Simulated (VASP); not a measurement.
# ScHO2 in VASP: further runs, part 2 of 2

VASP 6.6.1. Earlier steps stand in the parts before.

## 5. Single point, PBEsol

INCAR

```
PREC     = Accurate       # precision mode
ENCUT    = 520            # plane-wave cutoff, eV
EDIFF    = 1E-7           # SCF threshold, eV
ISMEAR   = -1             # smearing method
SIGMA    = 0.02           # smearing width, eV
LREAL    = Auto         
LASPH    = True           # aspherical terms in the spheres
NELM     = 100            # most SCF steps
ALGO     = Normal         # electronic algorithm
ISIF     = 2              # what is computed and relaxed
LWAVE    = False          # write WAVECAR
LCHARG   = False          # write CHGCAR
GGA      = PS             # functional
NBANDS   = 62             # bands
```

KPOINTS

```
Automatic mesh
0
Gamma
  2 2 2
  0.5 0.5 0.5
```

POSCAR

```
ScHO2
1.0
    3.2571370200      0.0000000000     -4.0363447400
    3.2571370200      0.0000000000      4.0363447400
   -1.6285685100     -6.4535705700      0.0000000000
Sc H O
4 4 8
Direct
    0.7891651609      0.5455152589      0.6453176509
    0.2763037174      0.0407177947      0.6446750609
    0.2076802127      0.4645648612      0.3561454818
    0.7087753024      0.9646590454      0.3462052481
    0.2302342664      0.7527508342      0.9697904334
    0.7174681840      0.2650125298      0.9688608705
    0.9853246648      0.0299845617      0.0266388967
    0.4798826873      0.5101836174      0.0505152917
    0.9874829549      0.7417554307      0.4314324868
    0.4924311534      0.2260126313      0.4362253375
    0.0204518674      0.2686846286      0.5665860411
    0.5127668660      0.7531281489      0.5673986145
    0.1013571763      0.8234815704      0.8645976579
    0.6064297749      0.3348231430      0.8666044540
    0.9225441219      0.1476328590      0.1405891499
    0.4181161608      0.6520969183      0.1470847788
```

Run with:

```sh
$ cat potpaw_PBE.64/Sc_sv/POTCAR potpaw_PBE.64/H/POTCAR potpaw_PBE.64/O/POTCAR > POTCAR
$ mpirun -np 1 vasp_std > vasp.out
```

Wall time 1.8 min (1 thread of Intel Xeon Platinum 8488C (Sapphire Rapids), shared host); peak memory 0.27 GiB.

It converged, with:

```yaml
Free_energy: -123.7843 eV
Pressure: -1.9 GPa
Largest_force: 1.273 eV/Å
Band_gap_on_the_k_mesh: 4.93 eV
```

Forces in eV/Å, atoms in the order of the input:
```
Sc  -0.657 -0.542 -0.256
Sc   0.509 -0.563 -0.966
Sc   0.223  0.035 -0.440
Sc  -0.055 -0.280 -0.257
H   -0.047  0.571  0.887
H    0.070 -0.477 -0.665
H   -0.065 -0.534  0.228
H    0.452 -0.044  0.585
O   -0.378  0.011 -0.099
O   -0.116  0.180  0.743
O   -0.045 -0.058  0.206
O    0.396 -0.095  0.472
O    0.311 -0.421 -0.505
O   -0.292  0.753  0.984
O    0.050  0.526 -0.307
O   -0.358  0.937 -0.610
```

Stress tensor (GPa, compression positive):
```
-1.52 -0.33 -0.09
-0.33 -1.64  0.67
-0.09  0.67 -2.44
```

Levels at points of the mesh, in eV from the valence-band top:
| k point | band 44 | band 45 | band 46 | band 47 | band 48 | band 49 | band 50 | band 51 | band 52 | band 53 |
| --- | --- | --- | --- | --- | --- | --- | --- | --- | --- | --- |
| (0.25, 0.25, 0.25) | -0.50 | -0.28 | -0.24 | -0.21 | -0.09 | 4.93 | 5.36 | 5.53 | 5.61 | 5.82 |

Caveat: the k points lie up to 0.63 Å⁻¹ apart; the cell differs from its parent crystal (dynamics (nve) at 200 K, volume x 1.0, from the last frame before); the atoms stand as in a frame of molecular dynamics; the PAW data sets were made with another functional, which shifts forces and pressure a little; a shifted mesh leaves out Γ, where band edges can lie.

## 6. Molecular dynamics, PBEsol

INCAR

```
SYSTEM = ScHO2
PREC = Accurate ; ENCUT = 520
EDIFF = 1E-5 ; ISMEAR = -1
SIGMA = 0.02 ; LREAL = Auto
LASPH = .TRUE. ; NELM = 100
ALGO = Normal ; ISIF = 2
LWAVE = .FALSE. ; LCHARG = .FALSE.
GGA = PS ; NBANDS = 62
IBRION = 0 ; NSW = 30
POTIM = 2.0 ; TEBEG = 200.0
TEEND = 200.0 ; ISYM = 0
NELMIN = 4 ; RANDOM_SEED = 94883 0 0
MDALGO = 1 ; ANDERSEN_PROB = 0.0
```

KPOINTS is that of step 5.

POSCAR

```
ScHO2
1.0
    3.2571370200      0.0000000000     -4.0363447400
    3.2571370200      0.0000000000      4.0363447400
   -1.6285685100     -6.4535705700      0.0000000000
Sc H O
4 4 8
Direct
    0.7873172650      0.5370397350      0.6487140000
    0.2873172650      0.0370397350      0.6487140000
    0.2129602650      0.4626827350      0.3512860000
    0.7129602650      0.9626827350      0.3512860000
    0.2084764900      0.7754454000      0.9678437800
    0.7084764900      0.2754454000      0.9678437800
    0.9745546000      0.0415235100      0.0321562200
    0.4745546000      0.5415235100      0.0321562200
    0.9828888500      0.7320098300      0.4297973600
    0.4828888500      0.2320098300      0.4297973600
    0.0179901700      0.2671111500      0.5702026400
    0.5179901700      0.7671111500      0.5702026400
    0.0929723300      0.8377609800      0.8614666200
    0.5929723300      0.3377609800      0.8614666200
    0.9122390200      0.1570276700      0.1385333800
    0.4122390200      0.6570276700      0.1385333800
```

Potentials or basis: VASP PAW PBE potentials, release 64 (Sc_sv, H, O).

Run with:

```sh
$ cat potpaw_PBE.64/Sc_sv/POTCAR potpaw_PBE.64/H/POTCAR potpaw_PBE.64/O/POTCAR > POTCAR
$ mpirun -np 1 vasp_std > vasp.out
```

OUTCAR:

```text
SYSTEM = ScHO2
   PREC = Accurate
   ENCUT = 520
   EDIFF = 1E-5
   ISMEAR = -1
   LREAL = Auto
   LASPH = .TRUE.
   NELM = 100
   ISIF = 2
   GGA = PS
   IBRION = 0
   NSW = 30
   POTIM = 2.0
   TEBEG = 200.0
   ISYM = 0
   NELMIN = 4

 ion  position               nearest neighbor table
   1  0.787  0.537  0.649-  12 2.08  11 2.08  13 2.13  14 2.13  10 2.16   9 2.16   3 3.23   4 3.23
                             4 3.23   3 3.23   2 3.26   2 3.26
   2  0.287  0.037  0.649-  11 2.08  12 2.08  13 2.13  14 2.13   9 2.16  10 2.16   3 3.23   4 3.23
                             3 3.23   4 3.23   1 3.26   1 3.26
   3  0.213  0.463  0.351-   9 2.08  10 2.08  15 2.13  16 2.13  12 2.16  11 2.16   1 3.23   2 3.23
                             1 3.23   2 3.23   4 3.26   4 3.26
   4  0.713  0.963  0.351-  10 2.08   9 2.08  15 2.13  16 2.13  11 2.16  12 2.16   1 3.23   2 3.23
                             2 3.23   1 3.23   3 3.26   3 3.26
   5  0.208  0.775  0.968-  13 0.99
   6  0.708  0.275  0.968-  14 0.99
   7  0.975  0.042  0.032-  15 0.99
   8  0.475  0.542  0.032-  16 0.99
   9  0.983  0.732  0.430-   3 2.08   4 2.08   2 2.16   1 2.16
  10  0.483  0.232  0.430-   4 2.08   3 2.08   1 2.16   2 2.16
  11  0.018  0.267  0.570-   2 2.08   1 2.08   4 2.16   3 2.16
  12  0.518  0.767  0.570-   1 2.08   2 2.08   3 2.16   4 2.16
  13  0.093  0.838  0.861-   5 0.99   2 2.13   1 2.13
  14  0.593  0.338  0.861-   6 0.99   2 2.13   1 2.13
  15  0.912  0.157  0.139-   7 0.99   4 2.13   3 2.13
  16  0.412  0.657  0.139-   8 0.99   4 2.13   3 2.13

IMPORTANT INFORMATION: All symmetrisations will be switched off!
NOSYMM: (Re-)initialisation of all symmetry stuff for point group C_1.

----------------------------------------------------------------------------------------

                                     Primitive cell

  volume of cell :     169.6893

  direct lattice vectors                    reciprocal lattice vectors
     3.257137020  0.000000000 -4.036344740     0.153509047 -0.038738245 -0.123874454
[... 143 lines left out ...]

------------------------ aborting loop because EDIFF is reached ----------------------------------------

  FORCE on cell =-STRESS in cart. coord.  units (eV):
  Direction    XX          YY          ZZ          XY          YZ          ZX
  --------------------------------------------------------------------------------------
  -------------------------------------------------------------------------------------
  Total       -2.2294621     -0.6954124     -1.2857200      0.0039320      0.0002645      0.0000459
  in kB      -21.0502057     -6.5659666    -12.1395511      0.0371252      0.0024976      0.0004337
  external PRESSURE =     -13.2519078 kB  Pullay stress =       0.0000000 kB
[... 157 lines left out ...]
  ENERGY OF THE ELECTRON-ION-THERMOSTAT SYSTEM (eV)
  ---------------------------------------------------
% ion-electron   TOTEN  =      -124.011277  see above
  kinetic energy EKIN   =         0.330973
  kin. lattice  EKIN_LAT=         0.000000  (temperature  170.70 K)
  nose potential ES     =         0.000000
  nose kinetic   EPS    =         0.000000
  ---------------------------------------------------
  total energy   ETOTAL =      -123.680304 eV

[... ionic steps 4 to 27 ...]

--------------------------------------- Ionic step       28  -------------------------------------------

 number of electron      96.0000006 magnetization

------------------------ aborting loop because EDIFF is reached ----------------------------------------
[... 115 lines left out ...]
--------------------------------------- Ionic step       30  -------------------------------------------

 number of electron      95.9999996 magnetization

 Free energy of the ion-electron system (eV)
  ---------------------------------------------------
  ext. energy  EPLUGINS =         0.00000000
  ---------------------------------------------------
  free energy    TOTEN  =      -123.90633477 eV

  energy without entropy =     -123.90633477  energy(sigma->0) =     -123.90633477

 E-fermi :   0.9916     XC(G=0): -10.1571

 val. band max:        0.4594066682   @ k =  -0.2500   0.2500  -0.2500
 cond. band min:       5.3506427141   @ k =  -0.2500   0.2500  -0.2500
 fundamental gap:      4.8912360459
 Fermi energy:         0.9916404305

 k-point     1 :       0.2500    0.2500    0.2500
  band No.  band energies     occupation
      1     -46.1319      2.00000
      2     -45.9811      2.00000
      3     -45.9425      2.00000
      4     -45.9373      2.00000
      5     -25.0828      2.00000
      6     -25.0641      2.00000
[... 241 lines left out ...]
     59       6.7738      0.00000
     60       6.8752      0.00000
 [bands above 60 left out]

------------------------ aborting loop because EDIFF is reached ----------------------------------------

  FORCE on cell =-STRESS in cart. coord.  units (eV):
  Direction    XX          YY          ZZ          XY          YZ          ZX
  --------------------------------------------------------------------------------------
  -------------------------------------------------------------------------------------
  Total       -2.5880025     -1.5658511     -1.2058473      1.0948428     -0.0614838     -0.0065740
  in kB      -24.4354833    -14.7845020    -11.3854070     10.3373213     -0.5805192     -0.0620704
  external PRESSURE =     -16.8684641 kB  Pullay stress =       0.0000000 kB
[... 37 lines left out ...]
  ENERGY OF THE ELECTRON-ION-THERMOSTAT SYSTEM (eV)
  ---------------------------------------------------
% ion-electron   TOTEN  =      -123.906335  see above
  kinetic energy EKIN   =         0.226210
  kin. lattice  EKIN_LAT=         0.000000  (temperature  116.67 K)
  nose potential ES     =         0.000000
  nose kinetic   EPS    =         0.000000
  ---------------------------------------------------
  total energy   ETOTAL =      -123.680125 eV
```

CONTCAR:

```text
ScHO2
   1.00000000000000
     3.2571370200000000    0.0000000000000000   -4.0363447399999997
     3.2571370200000000    0.0000000000000000    4.0363447399999997
    -1.6285685100000000   -6.4535705700000001    0.0000000000000000
  Sc              H               O
     4     4     8
Direct
     0.7959563823460171    0.5420972063938462    0.6495169593070752
     0.2876171419092839    0.0453743210340006    0.6485223064702637
     0.2090010243011520    0.4585997714139248    0.3506572622732987
     0.7076678294872574    0.9546205146500345    0.3483357155041379
     0.2076654619915160    0.7684622863347800    0.9577104436710185
     0.7205022437373241    0.2723221227324004    0.9702781102063165
[... 8 lines left out ...]
     0.9069600600380646    0.1591424229124879    0.1361706214043255
     0.4130227821649602    0.6490075774391588    0.1368019599543731

 -0.41775754E-04 -0.26223303E-02  0.12197141E-02
  0.13062335E-02 -0.18483367E-02  0.17237916E-03
 -0.10044898E-03  0.43289316E-03 -0.40556512E-03
  0.16504728E-02 -0.15457187E-03 -0.78119855E-03
 -0.98632884E-02 -0.60497249E-02  0.47432266E-02
 -0.19489200E-02 -0.57609135E-02 -0.86229837E-02
[... 8 lines left out ...]
  0.37620475E-02 -0.90898871E-04  0.20250717E-02
  0.36121285E-03 -0.91551276E-04  0.26092065E-02

           1
   2.00000000000000
  0.10000000E+01  0.00000000E+00  0.00000000E+00  0.00000000E+00
  0.79584454E+00  0.54258973E+00  0.65032964E+00
  0.28811868E+00  0.45961268E-01  0.64909512E+00
  0.20903712E+00  0.45843491E+00  0.35052311E+00
  0.70838007E+00  0.95494567E+00  0.34838362E+00
  0.20393084E+00  0.76707792E+00  0.95958529E+00
  0.72248656E+00  0.27003377E+00  0.97206345E+00
[... 40 lines left out ...]
  0.00000000E+00  0.00000000E+00  0.00000000E+00
  0.00000000E+00  0.00000000E+00  0.00000000E+00
```

Wall time 22 min (1 thread of Intel Xeon Platinum 8488C (Sapphire Rapids), shared host); peak memory 0.33 GiB.

Step by step:
```tsv
step	potential energy change (eV)	largest force (eV/Å)	pressure (GPa)	volume (Å³)	temperature (K)
1	0.0000	0.6604	-1.33	169.69	185
2	0.0647	1.7717	-0.96	169.69	164
3	0.0283	1.0875	-2.31	169.69	171
4	0.1145	1.4062	-2.95	169.69	134
5	0.1549	1.5440	-2.29	169.69	114
6	0.1203	0.7987	-0.91	169.69	123
7	0.2152	1.7844	0.25	169.69	86
8	0.1741	1.0192	-0.65	169.69	95
9	0.1934	1.4309	-1.87	169.69	88
10	0.2711	1.9318	-1.98	169.69	55
11	0.2256	1.2516	-1.35	169.69	72
12	0.2427	1.2024	-0.15	169.69	60
13	0.3109	2.1729	0.26	169.69	37
14	0.2239	0.8539	-1.11	169.69	68
15	0.2769	1.5878	-2.04	169.69	51
16	0.2511	1.1984	-2.33	169.69	62
17	0.1899	0.8133	-1.87	169.69	89
18	0.2044	1.7654	-0.95	169.69	86
19	0.1992	2.3631	-0.95	169.69	88
20	0.1893	1.0814	-1.98	169.69	92
21	0.1969	0.9510	-3.07	169.69	89
22	0.1905	1.2445	-3.31	169.69	93
23	0.1631	1.5064	-2.62	169.69	108
24	0.1056	1.2187	-1.85	169.69	131
25	0.1370	2.1014	-1.68	169.69	124
26	0.1004	0.8559	-2.78	169.69	135
27	0.1221	0.9357	-3.73	169.69	127
28	0.1668	1.3806	-3.55	169.69	107
29	0.1382	1.0348	-2.65	169.69	118
30	0.1332	0.9264	-1.69	169.69	117
```

Caveat: the k points lie up to 0.63 Å⁻¹ apart; the cell differs from its parent crystal (dynamics (nve) at 200 K, volume x 1.0, from the last frame before); the PAW data sets were made with another functional, which shifts forces and pressure a little.

## 7. The runs side by side

```tsv
task	cell	smearing	gap on the mesh (eV)	pressure (GPa)	largest force (eV/Å)
single point	as given, atomic positions A	gaussian 0.1 eV	4.97	-1.3	0.66
single point	as given, atomic positions B	fermi-dirac 0.02 eV	4.89	0.2	2.05
single point	as given, atomic positions C	fermi-dirac 0.02 eV	4.94	-1.2	1.55
single point	as given, atomic positions D	fermi-dirac 0.02 eV	4.93	-1.9	1.27
molecular dynamics	as given, atomic positions A	fermi-dirac 0.02 eV	-	-	-
```

Alike in all rows: level PBEsol; potentials or basis VASP PAW PBE potentials, release 64 (Sc_sv, H, O); no spin polarisation; k mesh 2 × 2 × 2, shifted; cutoff (eV) 520.

Caveats: all runs use coarse meshes; the PAW data sets were made with another functional, which shifts forces and pressure a little; a shifted mesh leaves out Γ, where band edges can lie (at least some runs); the atoms stand as in a frame of molecular dynamics (at least some runs).

Total energies depend on the potentials used, so only differences within one code and one set of settings carry meaning.
